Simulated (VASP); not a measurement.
# MgTl (Pm-3m) in VASP: further runs

Runs on MgTl. Level: r2SCAN. Tasks: relaxation of the atoms, single point.

Program: VASP 6.6.1. These are calculated values, not measurements. Logs are shortened: lines on timing, memory, paths and dates and some standing lists are left out, and cuts for length are marked.

## Step 1: The cell of the first run

The structure is cubic, space group Pm-3m (No. 221). Conventional cell: a = 3.557 Å, b = 3.557 Å, c = 3.557 Å, α = 90.00°, β = 90.00°, γ = 90.00°. Mg (site symmetry m-3m) has 8 Tl at 3.08 Å and 6 Mg at 3.56 Å within 4.1 Å. Within 4.1 Å of Tl (site symmetry m-3m) lie 8 Mg at 3.08 Å and 6 Tl at 3.56 Å.

## Step 2: Relaxation of the atoms, r2SCAN

Contents of POSCAR:

```
MgTl
1.0
    3.5567308800      0.0000000000      0.0000000000
    0.0000000000      3.5567308800      0.0000000000
    0.0000000000      0.0000000000      3.5567308800
Mg Tl
1 1
Direct
    0.0000000000      0.0000000000      0.0000000000
    0.5000000000      0.5000000000      0.5000000000
```

Contents of INCAR.step1:

```
SYSTEM = MgTl
PREC = Accurate
ENCUT = 520
ISMEAR = -1
SIGMA = 0.1
LREAL = .FALSE.
LASPH = .TRUE.
NELM = 80
GGA = PE
ALGO = Normal
EDIFF = 1E-4
LWAVE = .TRUE.
LCHARG = .FALSE.
```

Contents of INCAR.step2:

```
SYSTEM = MgTl
PREC = Accurate
ENCUT = 520
EDIFF = 1E-7
ISMEAR = -1
SIGMA = 0.1
LREAL = .FALSE.
LASPH = .TRUE.
NELM = 80
ALGO = Normal
ISIF = 2
LWAVE = .FALSE.
LCHARG = .FALSE.
METAGGA = R2SCAN
LMIXTAU = .TRUE.
IBRION = 2
NSW = 50
EDIFFG = -0.01
ISTART = 1
```

Contents of KPOINTS:

```
regular mesh
0
G
  9 9 9
  0 0 0
```

Potentials or basis: VASP PAW PBE potentials, release 64 (Mg, Tl_d).

Command:

```console
> cat potpaw_PBE.64/Mg/POTCAR potpaw_PBE.64/Tl_d/POTCAR > POTCAR
> cp INCAR.step1 INCAR
> mpirun -np 1 vasp_std > vasp.out
> cp INCAR.step2 INCAR
> mpirun -np 1 vasp_std > vasp.out
```

OUTCAR:

```text
SYSTEM = MgTl
   PREC = Accurate
   ENCUT = 520
   EDIFF = 1E-7
   ISMEAR = -1
   LREAL = .FALSE.
   LASPH = .TRUE.
   NELM = 80
   ISIF = 2
   METAGGA = R2SCAN
   IBRION = 2
   NSW = 50
   EDIFFG = -0.01
   ISTART = 1

 ion  position               nearest neighbor table
   1  0.000  0.000  0.000-   2 3.08   2 3.08   2 3.08   2 3.08   2 3.08   2 3.08   2 3.08   2 3.08

   2  0.500  0.500  0.500-   1 3.08   1 3.08   1 3.08   1 3.08   1 3.08   1 3.08   1 3.08   1 3.08

  LATTYP: Found a simple cubic cell.
 ALAT       =     3.5567308800

  Lattice vectors:

 A1 = (   3.5567308800,   0.0000000000,   0.0000000000)
 A2 = (   0.0000000000,   3.5567308800,   0.0000000000)
 A3 = (   0.0000000000,   0.0000000000,   3.5567308800)

Analysis of symmetry for initial positions (statically):
=====================================================================
 Subroutine PRICEL returns:
 Original cell was already a primitive cell.

 Routine SETGRP: Setting up the symmetry group for a
 simple cubic supercell.

 Subroutine GETGRP returns: Found 48 space group operations
 (whereof 48 operations were pure point group operations)
 out of a pool of 48 trial point group operations.

The static configuration has the point symmetry O_h .

Analysis of symmetry for dynamics (positions and initial velocities):
=====================================================================
 Subroutine PRICEL returns:
 Original cell was already a primitive cell.

 Routine SETGRP: Setting up the symmetry group for a
 simple cubic supercell.

 Subroutine GETGRP returns: Found 48 space group operations
 (whereof 48 operations were pure point group operations)
 out of a pool of 48 trial point group operations.

The dynamic configuration has the point symmetry O_h .

 Subroutine INISYM returns: Found 48 space group operations
 (whereof 48 operations are pure point group operations),
 and found     1 'primitive' translations

----------------------------------------------------------------------------------------

                                     Primitive cell

  volume of cell :      44.9938

  direct lattice vectors                    reciprocal lattice vectors
     3.556730880  0.000000000  0.000000000     0.281157061  0.000000000  0.000000000
     0.000000000  3.556730880  0.000000000     0.000000000  0.281157061  0.000000000
     0.000000000  0.000000000  3.556730880     0.000000000  0.000000000  0.281157061

  length of vectors
     3.556730880  3.556730880  3.556730880     0.281157061  0.281157061  0.281157061

  position of ions in fractional coordinates (direct lattice)
     0.000000000  0.000000000  0.000000000
     0.500000000  0.500000000  0.500000000

  ion indices of the primitive-cell ions
   primitive index   ion index
                 1           1
                 2           2

----------------------------------------------------------------------------------------

 KPOINTS: regular mesh

Automatic generation of k-mesh.
 Grid dimensions read from file:
 generate k-points for:    9    9    9

 Generating k-lattice:

  Cartesian coordinates                     Fractional coordinates (reciprocal lattice)
     0.031239673  0.000000000  0.000000000     0.111111111  0.000000000  0.000000000
     0.000000000  0.031239673  0.000000000     0.000000000  0.111111111  0.000000000
     0.000000000  0.000000000  0.031239673     0.000000000  0.000000000  0.111111111

  Length of vectors
     0.031239673  0.031239673  0.031239673

  Shift w.r.t. Gamma in fractional coordinates (k-lattice)
     0.000000000  0.000000000  0.000000000

 Subroutine IBZKPT returns following result:
 ===========================================

 Found     35 irreducible k-points:

 Following reciprocal coordinates:
            Coordinates               Weight
  0.000000  0.000000  0.000000      1.000000
  0.111111  0.000000  0.000000      6.000000
  0.222222  0.000000  0.000000      6.000000
  0.333333  0.000000  0.000000      6.000000
  0.444444  0.000000  0.000000      6.000000
  0.111111  0.111111  0.000000     12.000000
[... 16 lines left out ...]
  0.333333  0.333333  0.111111     24.000000
  0.444444  0.333333  0.111111     48.000000
 [... further k-points ...]
   k-points           NKPTS =     35   k-points in BZ     NKDIM =     35   number of bands    NBANDS=     11
   number of dos      NEDOS =    301   number of ions     NIONS =      2
   total plane-waves  NPLWV =  21952
   dimension x,y,z NGX =    28 NGY =   28 NGZ =   28
   dimension x,y,z NGXF=    56 NGYF=   56 NGZF=   56
   ions per type =               1   1
   NGX,Y,Z   is equivalent  to a cutoff of  13.09, 13.09, 13.09 a.u.
   NGXF,Y,Z  is equivalent  to a cutoff of  26.18, 26.18, 26.18 a.u.
 SYSTEM =  MgTl
   PREC   = accura    normal or accurate (medium, high low for compatibility)
   ISTART =      1    job   : 0-new  1-cont  2-samecut
   ICHARG =      0    charge: 1-file 2-atom 10-const
   ISPIN  =      1    spin polarized calculation?
   LNONCOLLINEAR =      F non collinear calculations
   LSORBIT =      F    spin-orbit coupling
   LASPH  =      T    aspherical Exc in radial PAW
   ENCUT  =  520.0 eV  38.22 Ry    6.18 a.u.   6.61  6.61  6.61*2*pi/ulx,y,z
   NELM   =     80;   NELMIN=  2; NELMDL=  0     # of ELM steps
   EDIFF  = 0.1E-06   stopping-criterion for ELM
   LREAL  =      F    real-space projection
   EDIFFG = -.1E-01   stopping-criterion for IOM
   NSW    =     50    number of steps for IOM
   IBRION =      2    ionic relax: 0-MD 1-quasi-New 2-CG
   NFREE  =      1    steps in history (QN), initial steepest desc. (CG)
   ISIF   =      2    stress and relaxation
   ISYM   =      2    0-nonsym 1-usesym 2-fastsym
   POTIM  = 0.5000    time-step for ionic-motion
   TEBEG  =    0.0;   TEEND  =   0.0 temperature during run
   PSTRESS=    0.0 pullay stress
   NELECT =      15.0000    total number of electrons
   NUPDOWN=      -1.0000    fix difference up-down
   EMIN   =  10.00;   EMAX   =-10.00  energy-range for DOS
   EFERMI =   0.00;   METHOD = LEGACY
   ISMEAR =    -1;   SIGMA  =   0.10  broadening in eV -4-tet -1-fermi 0-gaus
   EFERMI_NEDOS =   21; number of points for ismear=-14 and -15
   IALGO  =     38    algorithm
   IMIX   =      4    mixing-type and parameters
     AMIX     =   0.40;   BMIX     =  1.00
     AMIX_MAG =   1.60;   BMIX_MAG =  1.00
  volume/ion in A,a.u.               =      22.50       151.82
  Fermi-wavevector in a.u.,A,eV,Ry     =   1.135153  2.145127 17.532078  1.288571
  Thomas-Fermi vector in A             =   2.271857
   LORBIT       =      0    0 simple, 1 ext, 2 COOP (PROOUT), +10 PAW based schemes
   METAGGA = R2SCAN    functional components
   LHFCALC =     F    Hartree Fock is set to
   AEXX    =    0.0000 exact exchange contribution
   IVDW    =     0    specifies the selected vdW correction
   LEPSILON=     F    determine dielectric tensor
   LRPA    =     F    only Hartree local field effects (RPA)
 conjugate gradient relaxation of ions
 non-spin polarized calculation
  energy-cutoff  :      520.00
  volume of cell :       44.99
 maximum number of plane-waves:      1236
 NGX is ok and might be reduce to    28
   NGX = 13   NGY = 13   NGZ = 13

 number of electron      15.0000004 magnetization

 Free energy of the ion-electron system (eV)
  ---------------------------------------------------
  ext. energy  EPLUGINS =         0.00000000
  ---------------------------------------------------
  free energy    TOTEN  =       -57.39257989 eV

  energy without entropy =      -57.36927150  energy(sigma->0) =      -57.38092570

 E-fermi :   6.2338     XC(G=0): -10.8176

 val. band max:        6.2178277129   @ k =   0.4444   0.3333   0.3333
 cond. band min:       6.2967959268   @ k =   0.3333   0.2222   0.1111
 fundamental gap:      0.0789682139
 Fermi energy:         6.2337950456

 k-point     1 :       0.0000    0.0000    0.0000
  band No.  band energies     occupation
      1      -6.2999      2.00000
      2      -6.2999      2.00000
      3      -5.8518      2.00000
      4      -5.8518      2.00000
      5      -5.8518      2.00000
      6      -4.4288      2.00000
      7       8.8149      0.00000
      8       8.8149      0.00000
      9       8.8149      0.00000
     10      10.7834      0.00000
     11      11.8066      0.00000

 k-point     2 :       0.1111    0.0000    0.0000
  band No.  band energies     occupation
      1      -6.2943      2.00000
      2      -6.2586      2.00000
      3      -5.8720      2.00000
      4      -5.8720      2.00000
      5      -5.8497      2.00000
      6      -4.2661      2.00000
      7       7.0531      0.00055
      8       8.9984      0.00000
      9       8.9984      0.00000
     10      11.2343      0.00000
     11      11.8693      0.00000

 k-point     3 :       0.2222    0.0000    0.0000
  band No.  band energies     occupation
      1      -6.2802      2.00000
      2      -6.1622      2.00000
      3      -5.9223      2.00000
      4      -5.9223      2.00000
      5      -5.8442      2.00000
      6      -3.7699      2.00000
      7       4.6935      2.00000
      8       9.5253      0.00000
      9       9.5253      0.00000
     10      11.6404      0.00000
     11      12.0478      0.00000

 k-point     4 :       0.3333    0.0000    0.0000
  band No.  band energies     occupation
      1      -6.2641      2.00000
      2      -6.0646      2.00000
      3      -5.9786      2.00000
      4      -5.9786      2.00000
      5      -5.8380      2.00000
      6      -2.9573      2.00000
      7       2.5757      2.00000
      8      10.3113      0.00000
      9      10.3113      0.00000
     10      12.2394      0.00000
     11      12.2992      0.00000

 k-point     5 :       0.4444    0.0000    0.0000
  band No.  band energies     occupation
      1      -6.2535      2.00000
      2      -6.0147      2.00000
      3      -6.0147      2.00000
      4      -6.0063      2.00000
      5      -5.8340      2.00000
      6      -2.0370      2.00000
      7       0.9936      2.00000
      8      11.0937      0.00000
      9      11.0937      0.00000
     10      12.5086      0.00000
     11      12.9395      0.00000
[... 211 lines left out ...]
 k-point    21 :       0.3333    0.2222    0.1111
  band No.  band energies     occupation
      1      -6.1367      2.00000
      2      -6.0923      2.00000
      3      -6.0008      2.00000
      4      -5.9452      2.00000
      5      -5.9166      2.00000
      6      -2.1927      2.00000
      7       3.4303      2.00000
      8       6.2968      0.69502
      9       9.1913      0.00000
     10      11.2410      0.00000
     11      13.7426      0.00000

 k-point    22 :       0.4444    0.2222    0.1111
  band No.  band energies     occupation
      1      -6.1422      2.00000
      2      -6.1210      2.00000
      3      -6.0394      2.00000
      4      -5.9307      2.00000
      5      -5.8532      2.00000
      6      -1.3264      2.00000
      7       1.8899      2.00000
      8       7.1098      0.00031
      9       9.7412      0.00000
     10      10.2336      0.00000
     11      12.3974      0.00000

 k-point    23 :       0.3333    0.3333    0.1111
  band No.  band energies     occupation
      1      -6.1839      2.00000
      2      -6.0951      2.00000
      3      -5.9941      2.00000
      4      -5.9904      2.00000
      5      -5.8085      2.00000
      6      -1.4435      2.00000
      7       4.1763      2.00000
      8       4.2209      2.00000
      9       9.2943      0.00000
     10      10.1287      0.00000
     11      14.3073      0.00000

 k-point    24 :       0.4444    0.3333    0.1111
  band No.  band energies     occupation
      1      -6.2386      2.00000
      2      -6.0783      2.00000
      3      -6.0302      2.00000
      4      -5.9866      2.00000
      5      -5.7269      2.00000
      6      -0.6114      2.00000
      7       2.6706      2.00000
      8       4.9929      1.99999
      9       8.0383      0.00000
     10      10.9880      0.00000
     11      13.0447      0.00000

 [... further k-points ...]
[... 5 lines left out ...]
  --------------------------------------------------------------------------------------
  -------------------------------------------------------------------------------------
  Total        0.7449888      0.7449888      0.7449888     -0.0000000     -0.0000000      0.0000000
  in kB       26.5281727     26.5281727     26.5281727     -0.0000000     -0.0000000      0.0000000
  external PRESSURE =      26.5281727 kB  Pullay stress =       0.0000000 kB

 VOLUME and BASIS-vectors are now :
 -----------------------------------------------------------------------------
  energy-cutoff  :      520.00
  volume of cell :       44.99
      direct lattice vectors                 reciprocal lattice vectors
     3.556730880  0.000000000  0.000000000     0.281157061  0.000000000  0.000000000
     0.000000000  3.556730880  0.000000000     0.000000000  0.281157061  0.000000000
     0.000000000  0.000000000  3.556730880     0.000000000  0.000000000  0.281157061

 POSITION                                       TOTAL-FORCE (eV/Angst)
 -----------------------------------------------------------------------------------
      0.00000      0.00000      0.00000         0.000000      0.000000      0.000000
      1.77837      1.77837      1.77837         0.000000      0.000000      0.000000
 -----------------------------------------------------------------------------------
    total drift:                                0.000000      0.000000      0.000000

  FREE ENERGIE OF THE ION-ELECTRON SYSTEM (eV)
  ---------------------------------------------------
  free  energy   TOTEN  =       -57.3925798896 eV

  energy  without entropy=      -57.3692715023  energy(sigma->0) =      -57.38092570

 reached required accuracy - stopping structural energy minimisation
```

It took 2.1 min on 1 thread of Intel Xeon 8259CL, shared host; peak memory 0.18 GiB.

Results:

* Free energy: -57.3926 eV
* Pressure after relaxing: 2.7 GPa
* Band gap on the k mesh: zero (an odd number of electrons rules out a gap without spin polarisation)

Final structure:
```
CELL_PARAMETERS angstrom
3.55673 0.00000 0.00000
0.00000 3.55673 0.00000
0.00000 0.00000 3.55673
ATOMIC_POSITIONS crystal
Mg 0.00000 0.00000 0.00000
Tl 0.50000 0.50000 0.50000
```

Caveat: the relaxation stopped at its first step, so nothing moved; the PAW data sets were made with another functional, which shifts forces and pressure a little; spin-orbit coupling is left out, which moves the levels of the heavy elements.

## Step 3: Relaxation of the atoms, r2SCAN

This run uses another cell than the first one, of 22.98 Å³/atom.

Contents of POSCAR:

```
MgTl
1.0
    3.5817791100      0.0000000000      0.0000000000
    0.0000000000      3.5817791100      0.0000000000
    0.0000000000      0.0000000000      3.5817791100
Mg Tl
1 1
Direct
    0.0000000000      0.0000000000      0.0000000000
    0.5000000000      0.5000000000      0.5000000000
```

Contents of INCAR.step1:

```
PREC = Accurate
ENCUT = 520
ISMEAR = -1
SIGMA = 0.1
LREAL = False
LASPH = True
NELM = 60
GGA = PE
ALGO = Normal
EDIFF = 1E-4
LWAVE = True
LCHARG = False
```

Contents of INCAR.step2:

```
PREC = Accurate
ENCUT = 520
EDIFF = 1E-6
ISMEAR = -1
SIGMA = 0.1
LREAL = False
LASPH = True
NELM = 60
ALGO = Normal
ISIF = 2
LWAVE = False
LCHARG = False
METAGGA = R2SCAN
LMIXTAU = True
IBRION = 2
NSW = 50
EDIFFG = -0.01
ISTART = 1
```

Contents of KPOINTS:

```
regular mesh
0
Gamma
  9 9 9
```

Potentials or basis: VASP PAW PBE potentials, release 64 (Mg, Tl_d).

Command:

```console
> cat potpaw_PBE.64/Mg/POTCAR potpaw_PBE.64/Tl_d/POTCAR > POTCAR
> cp INCAR.step1 INCAR
> mpirun -np 1 vasp_std > vasp.out
> cp INCAR.step2 INCAR
> mpirun -np 1 vasp_std > vasp.out
```

It took 77 s on 1 thread of Intel Xeon 8259CL, shared host; peak memory 0.18 GiB.

The run converged. Its results:

- Free energy: -57.4054 eV
- Pressure after relaxing: 1.6 GPa
- Band gap on the k mesh: zero (an odd number of electrons rules out a gap without spin polarisation)

Final structure:
```yaml
crystal:
  lattice:
    - [3.58178, 0.00000, 0.00000]
    - [0.00000, 3.58178, 0.00000]
    - [0.00000, 0.00000, 3.58178]
  atoms:
    - { symbol: Mg, position: [0.00000, 0.00000, 0.00000] }
    - { symbol: Tl, position: [0.50000, 0.50000, 0.50000] }
```

Levels at points of the mesh, in eV from the Fermi level:
```tsv
k point	band 4	band 5	band 6	band 7	band 8	band 9	band 10	band 11
(0.00, 0.00, 0.00)	-12.05	-12.05	-10.51	2.56	2.56	2.56	4.35	5.54
```

Caveat: the relaxation stopped at its first step, so nothing moved; the PAW data sets were made with another functional, which shifts forces and pressure a little; spin-orbit coupling is left out, which moves the levels of the heavy elements.

## Step 4: Single point, r2SCAN

Contents of POSCAR:

```
MgTl
1.0
    3.5567308800      0.0000000000      0.0000000000
    0.0000000000      3.5567308800      0.0000000000
    0.0000000000      0.0000000000      3.5567308800
Mg Tl
1 1
Direct
    0.0000000000      0.0000000000      0.0000000000
    0.5000000000      0.5000000000      0.5000000000
```

Contents of INCAR.step1:

```
SYSTEM = MgTl
PREC = Accurate
ENCUT = 750
ISMEAR = -1
SIGMA = 0.1
LREAL = .FALSE.
LASPH = .TRUE.
NELM = 120
NBANDS = 18
GGA = PE
ALGO = Normal
EDIFF = 1E-5
LWAVE = .TRUE.
LCHARG = .FALSE.
GGA_COMPAT = .FALSE.
```

Contents of INCAR.step2:

```
SYSTEM = MgTl
PREC = Accurate
ENCUT = 750
EDIFF = 1E-6
ISMEAR = -1
SIGMA = 0.1
LREAL = .FALSE.
LASPH = .TRUE.
NELM = 120
ALGO = Normal
ISIF = 2
LWAVE = .FALSE.
LCHARG = .FALSE.
METAGGA = R2SCAN
LMIXTAU = .TRUE.
NBANDS = 18
ISTART = 1
GGA_COMPAT = .FALSE.
```

Contents of KPOINTS:

```
Automatic mesh
0
G
  9 9 9
  0 0 0
```

Potentials or basis: VASP PAW PBE potentials, release 64 (Mg_sv, Tl_d).

Command:

```console
> cat potpaw_PBE.64/Mg_sv/POTCAR potpaw_PBE.64/Tl_d/POTCAR > POTCAR
> cp INCAR.step1 INCAR
> mpirun -np 1 vasp_std > vasp.out
> cp INCAR.step2 INCAR
> mpirun -np 1 vasp_std > vasp.out
```

Wall time 77 s (1 thread of Intel Xeon Platinum 8488C (Sapphire Rapids), shared host); peak memory 0.21 GiB.

It converged, with:

- Free energy: -57.4336 eV
- Pressure: 2.5 GPa
- Band gap on the k mesh: zero (an odd number of electrons rules out a gap without spin polarisation)

Levels at points of the mesh, in eV from the Fermi level:
| k point | band 8 | band 9 | band 10 | band 11 | band 12 | band 13 | band 14 | band 15 |
| --- | --- | --- | --- | --- | --- | --- | --- | --- |
| (0.00, 0.00, 0.00) | -12.09 | -12.09 | -10.67 | 2.58 | 2.58 | 2.58 | 4.60 | 5.56 |

Caveat: the PAW data sets were made with another functional, which shifts forces and pressure a little; spin-orbit coupling is left out, which moves the levels of the heavy elements.

## Step 5: Summary

```tsv
task	potentials or basis	cell	cutoff (eV)	gap on the mesh (eV)	pressure (GPa)
relaxation of the atoms	VASP PAW PBE potentials, release 64 (Mg, Tl_d)	atoms relaxed from a = 3.557 Å, 2 atoms	520	none	2.7
relaxation of the atoms	VASP PAW PBE potentials, release 64 (Mg, Tl_d)	atoms relaxed from a = 3.582 Å, 2 atoms	520	none	1.6
single point	VASP PAW PBE potentials, release 64 (Mg_sv, Tl_d)	a = 3.557 Å, 2 atoms	750	none	2.5
```

Alike in all rows: level r2SCAN; no spin polarisation; k mesh 9 × 9 × 9; smearing fermi-dirac 0.1 eV.

Caveats: the PAW data sets were made with another functional, which shifts forces and pressure a little; spin-orbit coupling is left out, which moves the levels of the heavy elements; the relaxation stopped at its first step, so nothing moved (at least some runs).

Total energies depend on the potentials used, so only differences within one code and one set of settings carry meaning.

The gap in the log of VASP goes by the Fermi energy; the results here count the filled bands.